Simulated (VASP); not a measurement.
# Ca3Mg (Pm-3m) in VASP: notebook

Aim: see how the results for Ca3Mg move with the level of theory and the settings. Levels: PBEsol, BLYP, LDA. Tasks: single point.

All numbers are computed with VASP 6.6.1; they aren't measurements. Logs are shortened: lines on timing, memory, paths and dates and some standing lists are left out, and cuts for length are marked.

## (1) The cell of the first run

Symmetry: Pm-3m, No. 221, cubic system. Conventional cell: a = 5.289 Å, b = 5.289 Å, c = 5.289 Å, α = 90.00°, β = 90.00°, γ = 90.00°. Within 4.9 Å of Ca (site symmetry 4/mmm) lie 8 Ca at 3.74 Å and 4 Mg at 3.74 Å. Within 4.9 Å of Mg (site symmetry m-3m) lie 12 Ca at 3.74 Å.

## (2) Single point, PBEsol

INCAR reads:

```
PREC = Accurate
ENCUT = 600
EDIFF = 1E-6
ISMEAR = -1
SIGMA = 0.1
LREAL = F
LASPH = T
NELM = 120
ALGO = Normal
ISIF = 2
LWAVE = F
LCHARG = T
GGA = PS
LELF = T
LVHAR = T
NBANDS = 24
GGA_COMPAT = F
```

KPOINTS reads:

```
Automatic mesh
0
Gamma
  3 3 3
```

POSCAR reads:

```
Ca3Mg
1.0
    5.2888130000      0.0000000000      0.0000000000
    0.0000000000      5.2888130000      0.0000000000
    0.0000000000      0.0000000000      5.2888130000
Ca Mg
3 1
Direct
    0.5000000000      0.5000000000      0.0000000000
    0.0000000000      0.5000000000      0.5000000000
    0.5000000000      0.0000000000      0.5000000000
    0.0000000000      0.0000000000      0.0000000000
```

Potentials or basis: VASP PAW PBE potentials, release 64 (Ca_sv, Mg).

Started as:

```bash
> cat potpaw_PBE.64/Ca_sv/POTCAR potpaw_PBE.64/Mg/POTCAR > POTCAR
> mpirun -np 1 vasp_std > vasp.out
```

OUTCAR:

```text
PREC = Accurate
   ENCUT = 600
   EDIFF = 1E-6
   ISMEAR = -1
   LREAL = F
   LASPH = T
   NELM = 120
   ISIF = 2
   GGA = PS

 ion  position               nearest neighbor table
   1  0.500  0.500  0.000-
   2  0.000  0.500  0.500-
   3  0.500  0.000  0.500-
   4  0.000  0.000  0.000-

  LATTYP: Found a simple cubic cell.
 ALAT       =     5.2888130000

  Lattice vectors:

 A1 = (   5.2888130000,   0.0000000000,   0.0000000000)
 A2 = (   0.0000000000,   5.2888130000,   0.0000000000)
 A3 = (   0.0000000000,   0.0000000000,   5.2888130000)

Analysis of symmetry for initial positions (statically):
=====================================================================
 Subroutine PRICEL returns:
 Original cell was already a primitive cell.

 Routine SETGRP: Setting up the symmetry group for a
 simple cubic supercell.

 Subroutine GETGRP returns: Found 48 space group operations
 (whereof 48 operations were pure point group operations)
 out of a pool of 48 trial point group operations.

The static configuration has the point symmetry O_h .

Analysis of symmetry for dynamics (positions and initial velocities):
=====================================================================
 Subroutine PRICEL returns:
 Original cell was already a primitive cell.

 Routine SETGRP: Setting up the symmetry group for a
 simple cubic supercell.

 Subroutine GETGRP returns: Found 48 space group operations
 (whereof 48 operations were pure point group operations)
 out of a pool of 48 trial point group operations.

The dynamic configuration has the point symmetry O_h .

 Subroutine INISYM returns: Found 48 space group operations
 (whereof 48 operations are pure point group operations),
 and found     1 'primitive' translations

----------------------------------------------------------------------------------------

                                     Primitive cell

  volume of cell :     147.9363

  direct lattice vectors                    reciprocal lattice vectors
     5.288813000  0.000000000  0.000000000     0.189078343  0.000000000  0.000000000
     0.000000000  5.288813000  0.000000000     0.000000000  0.189078343  0.000000000
     0.000000000  0.000000000  5.288813000     0.000000000  0.000000000  0.189078343

  length of vectors
     5.288813000  5.288813000  5.288813000     0.189078343  0.189078343  0.189078343

  position of ions in fractional coordinates (direct lattice)
     0.500000000  0.500000000  0.000000000
     0.000000000  0.500000000  0.500000000
     0.500000000  0.000000000  0.500000000
     0.000000000  0.000000000  0.000000000

  ion indices of the primitive-cell ions
   primitive index   ion index
                 1           1
                 2           2
                 3           3
                 4           4

----------------------------------------------------------------------------------------

 KPOINTS: Automatic mesh

Automatic generation of k-mesh.
 Grid dimensions read from file:
 generate k-points for:    3    3    3

 Generating k-lattice:

  Cartesian coordinates                     Fractional coordinates (reciprocal lattice)
     0.063026114  0.000000000  0.000000000     0.333333333  0.000000000  0.000000000
     0.000000000  0.063026114  0.000000000     0.000000000  0.333333333  0.000000000
     0.000000000  0.000000000  0.063026114     0.000000000  0.000000000  0.333333333

  Length of vectors
     0.063026114  0.063026114  0.063026114

  Shift w.r.t. Gamma in fractional coordinates (k-lattice)
     0.000000000  0.000000000  0.000000000

 Subroutine IBZKPT returns following result:
 ===========================================

 Found      4 irreducible k-points:

 Following reciprocal coordinates:
            Coordinates               Weight
  0.000000  0.000000  0.000000      1.000000
  0.333333  0.000000  0.000000      6.000000
  0.333333  0.333333  0.000000     12.000000
  0.333333  0.333333  0.333333      8.000000
   k-points           NKPTS =      4   k-points in BZ     NKDIM =      4   number of bands    NBANDS=     24
   number of dos      NEDOS =    301   number of ions     NIONS =      4
   total plane-waves  NPLWV =  74088
   dimension x,y,z NGX =    42 NGY =   42 NGZ =   42
   dimension x,y,z NGXF=    84 NGYF=   84 NGZF=   84
   ions per type =               3   1
   NGX,Y,Z   is equivalent  to a cutoff of  13.20, 13.20, 13.20 a.u.
   NGXF,Y,Z  is equivalent  to a cutoff of  26.40, 26.40, 26.40 a.u.
 SYSTEM =  unknown system
   PREC   = accura    normal or accurate (medium, high low for compatibility)
   ISTART =      0    job   : 0-new  1-cont  2-samecut
   ICHARG =      2    charge: 1-file 2-atom 10-const
   ISPIN  =      1    spin polarized calculation?
   LNONCOLLINEAR =      F non collinear calculations
   LSORBIT =      F    spin-orbit coupling
   LASPH  =      T    aspherical Exc in radial PAW
   ENCUT  =  600.0 eV  44.10 Ry    6.64 a.u.  10.56 10.56 10.56*2*pi/ulx,y,z
   NELM   =    120;   NELMIN=  2; NELMDL= -5     # of ELM steps
   EDIFF  = 0.1E-05   stopping-criterion for ELM
   LREAL  =      F    real-space projection
   EDIFFG = 0.1E-04   stopping-criterion for IOM
   NSW    =      0    number of steps for IOM
   IBRION =     -1    ionic relax: 0-MD 1-quasi-New 2-CG
   NFREE  =      0    steps in history (QN), initial steepest desc. (CG)
   ISIF   =      2    stress and relaxation
   ISYM   =      2    0-nonsym 1-usesym 2-fastsym
   POTIM  = 0.5000    time-step for ionic-motion
   TEBEG  =    0.0;   TEEND  =   0.0 temperature during run
   PSTRESS=    0.0 pullay stress
   NELECT =      32.0000    total number of electrons
   NUPDOWN=      -1.0000    fix difference up-down
   EMIN   =  10.00;   EMAX   =-10.00  energy-range for DOS
   EFERMI =   0.00;   METHOD = LEGACY
   ISMEAR =    -1;   SIGMA  =   0.10  broadening in eV -4-tet -1-fermi 0-gaus
   EFERMI_NEDOS =   21; number of points for ismear=-14 and -15
   IALGO  =     38    algorithm
   IMIX   =      4    mixing-type and parameters
     AMIX     =   0.40;   BMIX     =  1.00
     AMIX_MAG =   1.60;   BMIX_MAG =  1.00
  volume/ion in A,a.u.               =      36.98       249.58
  Fermi-wavevector in a.u.,A,eV,Ry     =   0.982728  1.857086 13.139882  0.965754
  Thomas-Fermi vector in A             =   2.113832
   LORBIT       =      0    0 simple, 1 ext, 2 COOP (PROOUT), +10 PAW based schemes
   GGA     = PS    functional components
   LHFCALC =     F    Hartree Fock is set to
   AEXX    =    0.0000 exact exchange contribution
   IVDW    =     0    specifies the selected vdW correction
   LEPSILON=     F    determine dielectric tensor
   LRPA    =     F    only Hartree local field effects (RPA)
 non-spin polarized calculation
  energy-cutoff  :      600.00
  volume of cell :      147.94
 maximum number of plane-waves:      4957
 NGX is ok and might be reduce to    42
   NGX = 21   NGY = 21   NGZ = 21

 number of electron      31.9999991 magnetization

 Free energy of the ion-electron system (eV)
  ---------------------------------------------------
  ext. energy  EPLUGINS =         0.00000000
  ---------------------------------------------------
  free energy    TOTEN  =        -8.28175450 eV

  energy without entropy =       -8.15031508  energy(sigma->0) =       -8.21603479

 E-fermi :   2.0892     XC(G=0):  -7.9685

 val. band max:        2.0309486750   @ k =   0.0000   0.0000   0.0000
 cond. band min:       2.3481510309   @ k =   0.3333   0.3333   0.3333
 fundamental gap:      0.3172023559
 Fermi energy:         2.0892314236

 k-point     1 :       0.0000    0.0000    0.0000
  band No.  band energies     occupation
      1     -39.6912      2.00000
      2     -39.6661      2.00000
      3     -39.6661      2.00000
      4     -20.8289      2.00000
      5     -20.8289      2.00000
      6     -20.8289      2.00000
      7     -20.7533      2.00000
      8     -20.7533      2.00000
      9     -20.7533      2.00000
     10     -20.6721      2.00000
     11     -20.6721      2.00000
     12     -20.6721      2.00000
     13      -2.6010      2.00000
     14       1.0556      1.99994
     15       2.0309      1.28344
     16       2.0309      1.28344
     17       2.7484      0.00274
     18       2.7484      0.00274
     19       2.7484      0.00274
     20       2.9217      0.00049
     21       2.9217      0.00049
     22       2.9217      0.00049
     23       5.0501      0.00000
     24       5.0501      0.00000

 k-point     2 :       0.3333    0.0000    0.0000
  band No.  band energies     occupation
      1     -39.6859      2.00000
      2     -39.6714      2.00000
      3     -39.6661      2.00000
      4     -20.8098      2.00000
      5     -20.8098      2.00000
      6     -20.7987      2.00000
      7     -20.7606      2.00000
      8     -20.7606      2.00000
      9     -20.7550      2.00000
     10     -20.7070      2.00000
     11     -20.6841      2.00000
     12     -20.6841      2.00000
     13      -1.9649      2.00000
     14      -0.1177      2.00000
     15       1.7827      1.91091
     16       2.4008      0.08493
     17       2.4008      0.08493
     18       2.6043      0.01153
     19       3.1945      0.00003
     20       3.2516      0.00002
     21       3.2516      0.00002
     22       3.9401      0.00000
     23       4.5809      0.00000
     24       4.8116      0.00000

 k-point     3 :       0.3333    0.3333    0.0000
  band No.  band energies     occupation
      1     -39.6815      2.00000
      2     -39.6723      2.00000
      3     -39.6695      2.00000
      4     -20.8228      2.00000
      5     -20.7893      2.00000
      6     -20.7892      2.00000
      7     -20.7760      2.00000
      8     -20.7625      2.00000
      9     -20.7443      2.00000
     10     -20.7201      2.00000
     11     -20.7029      2.00000
     12     -20.6673      2.00000
     13      -1.3831      2.00000
     14       0.2999      2.00000
     15       0.5159      2.00000
     16       1.7639      1.92558
     17       2.4177      0.07223
     18       2.8640      0.00086
     19       3.1138      0.00007
     20       3.4595      0.00000
     21       3.5686      0.00000
     22       3.9538      0.00000
     23       4.0765      0.00000
     24       4.8796      0.00000

 k-point     4 :       0.3333    0.3333    0.3333
  band No.  band energies     occupation
      1     -39.6786      2.00000
      2     -39.6723      2.00000
      3     -39.6723      2.00000
      4     -20.8380      2.00000
      5     -20.8143      2.00000
      6     -20.8143      2.00000
      7     -20.8017      2.00000
      8     -20.7257      2.00000
      9     -20.7257      2.00000
     10     -20.7161      2.00000
     11     -20.6710      2.00000
     12     -20.6710      2.00000
     13      -0.8922      2.00000
     14       0.5111      2.00000
     15       1.0584      1.99993
     16       1.0584      1.99993
     17       2.0204      1.33119
     18       2.3482      0.13967
     19       2.3482      0.13967
     20       3.0377      0.00015
     21       4.0493      0.00000
     22       4.0493      0.00000
     23       4.6103      0.00000
     24       4.6925      0.00000

------------------------ aborting loop because EDIFF is reached ----------------------------------------

  FORCE on cell =-STRESS in cart. coord.  units (eV):
  Direction    XX          YY          ZZ          XY          YZ          ZX
  --------------------------------------------------------------------------------------
  -------------------------------------------------------------------------------------
  Total       -1.0846576     -1.0846576     -1.0846576      0.0000000     -0.0000000      0.0000000
  in kB      -11.7470442    -11.7470442    -11.7470442      0.0000000     -0.0000000      0.0000000
  external PRESSURE =     -11.7470442 kB  Pullay stress =       0.0000000 kB

 VOLUME and BASIS-vectors are now :
 -----------------------------------------------------------------------------
  energy-cutoff  :      600.00
  volume of cell :      147.94
      direct lattice vectors                 reciprocal lattice vectors
     5.288813000  0.000000000  0.000000000     0.189078343  0.000000000  0.000000000
     0.000000000  5.288813000  0.000000000     0.000000000  0.189078343  0.000000000
     0.000000000  0.000000000  5.288813000     0.000000000  0.000000000  0.189078343

 POSITION                                       TOTAL-FORCE (eV/Angst)
 -----------------------------------------------------------------------------------
      2.64441      2.64441      0.00000         0.000000      0.000000      0.000000
      0.00000      2.64441      2.64441         0.000000      0.000000      0.000000
      2.64441      0.00000      2.64441         0.000000      0.000000      0.000000
      0.00000      0.00000      0.00000         0.000000      0.000000      0.000000
 -----------------------------------------------------------------------------------
    total drift:                                0.000000     -0.000000     -0.000000

  FREE ENERGIE OF THE ION-ELECTRON SYSTEM (eV)
  ---------------------------------------------------
  free  energy   TOTEN  =        -8.2817544982 eV

  energy  without entropy=       -8.1503150772  energy(sigma->0) =       -8.21603479
```

Wall time 23 s (1 thread of Intel Xeon Platinum 8375C at 2.90GHz (Ice Lake), shared host); peak memory 0.25 GiB.

Results:

* Free energy: -8.2818 eV
* Pressure: -1.2 GPa
* Band gap on the k mesh: zero (bands 16 and 17 overlap by 0.38 eV)

Levels at points of the mesh, in eV from the Fermi level:
```
           k point  band 14  band 15  band 16  band 17  band 18  band 19
(0.00, 0.00, 0.00)    -1.03    -0.06    -0.06     0.66     0.66     0.66
```

Caveat: the k points lie up to 0.40 Å⁻¹ apart; the PAW data sets were made with another functional, which shifts forces and pressure a little.

## (3) Single point, BLYP

INCAR reads:

```
SYSTEM = Ca3Mg
PREC = Accurate
ENCUT = 600
EDIFF = 1E-6
ISMEAR = -1
SIGMA = 0.1
LREAL = .FALSE.
LASPH = .TRUE.
NELM = 120
ALGO = Normal
ISIF = 2
LWAVE = .FALSE.
LCHARG = .FALSE.
GGA = B5
ALDAX = 1.0
AGGAX = 1.0
AGGAC = 1.0
ALDAC = 0.0
NBANDS = 24
GGA_COMPAT = .FALSE.
```

KPOINTS reads:

```
Automatic mesh
0
G
  3 3 3
  0 0 0
```

POSCAR is that of step 2.

Potentials or basis: VASP PAW PBE potentials, release 64 (Ca_sv, Mg).

Started as:

```bash
> cat potpaw_PBE.64/Ca_sv/POTCAR potpaw_PBE.64/Mg/POTCAR > POTCAR
> mpirun -np 1 vasp_std > vasp.out
```

Wall time 43 s (1 thread of Intel Xeon Platinum 8375C at 2.90GHz (Ice Lake), shared host); peak memory 0.24 GiB.

It converged, with:

* Free energy: -4.7340 eV
* Pressure: -0.2 GPa
* Band gap on the k mesh: zero (bands 16 and 17 overlap by 0.36 eV)

Levels at points of the mesh, in eV from the Fermi level:
```tsv
k point	band 12	band 13	band 14	band 15	band 16	band 17	band 18	band 19	band 20	band 21
(0.00, 0.00, 0.00)	-23.03	-4.65	-1.14	-0.05	-0.05	0.74	0.74	0.74	0.75	0.75
```

Caveat: the k points lie up to 0.40 Å⁻¹ apart; the PAW data sets were made with another functional, which shifts forces and pressure a little.

## (4) Single point, LDA

Changes to INCAR since step 3:

```diff
@@ -13,7 +13,3 @@
 LCHARG = .FALSE.
-GGA = B5
-ALDAX = 1.0
-AGGAX = 1.0
-AGGAC = 1.0
-ALDAC = 0.0
+GGA = CA
 NBANDS = 24
```

KPOINTS reads:

```
regular mesh
0
G
  3 3 3
  0 0 0
```

POSCAR is that of step 3.

Potentials or basis: VASP PAW LDA potentials, release 64 (Ca_sv, Mg).

Started as:

```bash
> cat potpaw_LDA.64/Ca_sv/POTCAR potpaw_LDA.64/Mg/POTCAR > POTCAR
> mpirun -np 1 vasp_std > vasp.out
```

Run time: 16 s. Hardware: 1 thread of Intel Xeon Platinum 8375C at 2.90GHz (Ice Lake), shared host; peak memory 0.2 GiB.

It converged, with:

- Free energy: -8.6011 eV
- Pressure: -2.4 GPa
- Band gap on the k mesh: zero (bands 16 and 17 overlap by 0.35 eV)

Levels at points of the mesh, in eV from the Fermi level:
```csv
k point,band 12,band 13,band 14,band 15,band 16,band 17,band 18,band 19,band 20,band 21
"(0.00, 0.00, 0.00)",-22.70,-4.68,-1.06,-0.08,-0.08,0.70,0.70,0.70,0.76,0.76
```

Caveat: the k points lie up to 0.40 Å⁻¹ apart.

## (5) Summary

| level | potentials or basis | gap on the mesh (eV) | pressure (GPa) |
| --- | --- | --- | --- |
| PBEsol | VASP PAW PBE potentials, release 64 (Ca_sv, Mg) | none | -1.2 |
| BLYP | VASP PAW PBE potentials, release 64 (Ca_sv, Mg) | none | -0.2 |
| LDA | VASP PAW LDA potentials, release 64 (Ca_sv, Mg) | none | -2.4 |

Alike in all rows: task single point; no spin polarisation; cell as given; k mesh 3 × 3 × 3; cutoff (eV) 600; smearing fermi-dirac 0.1 eV.

Caveats: all runs use coarse meshes; the PAW data sets were made with another functional, which shifts forces and pressure a little (at least some runs).

Absolute energies hang on the potentials; compare differences alone.
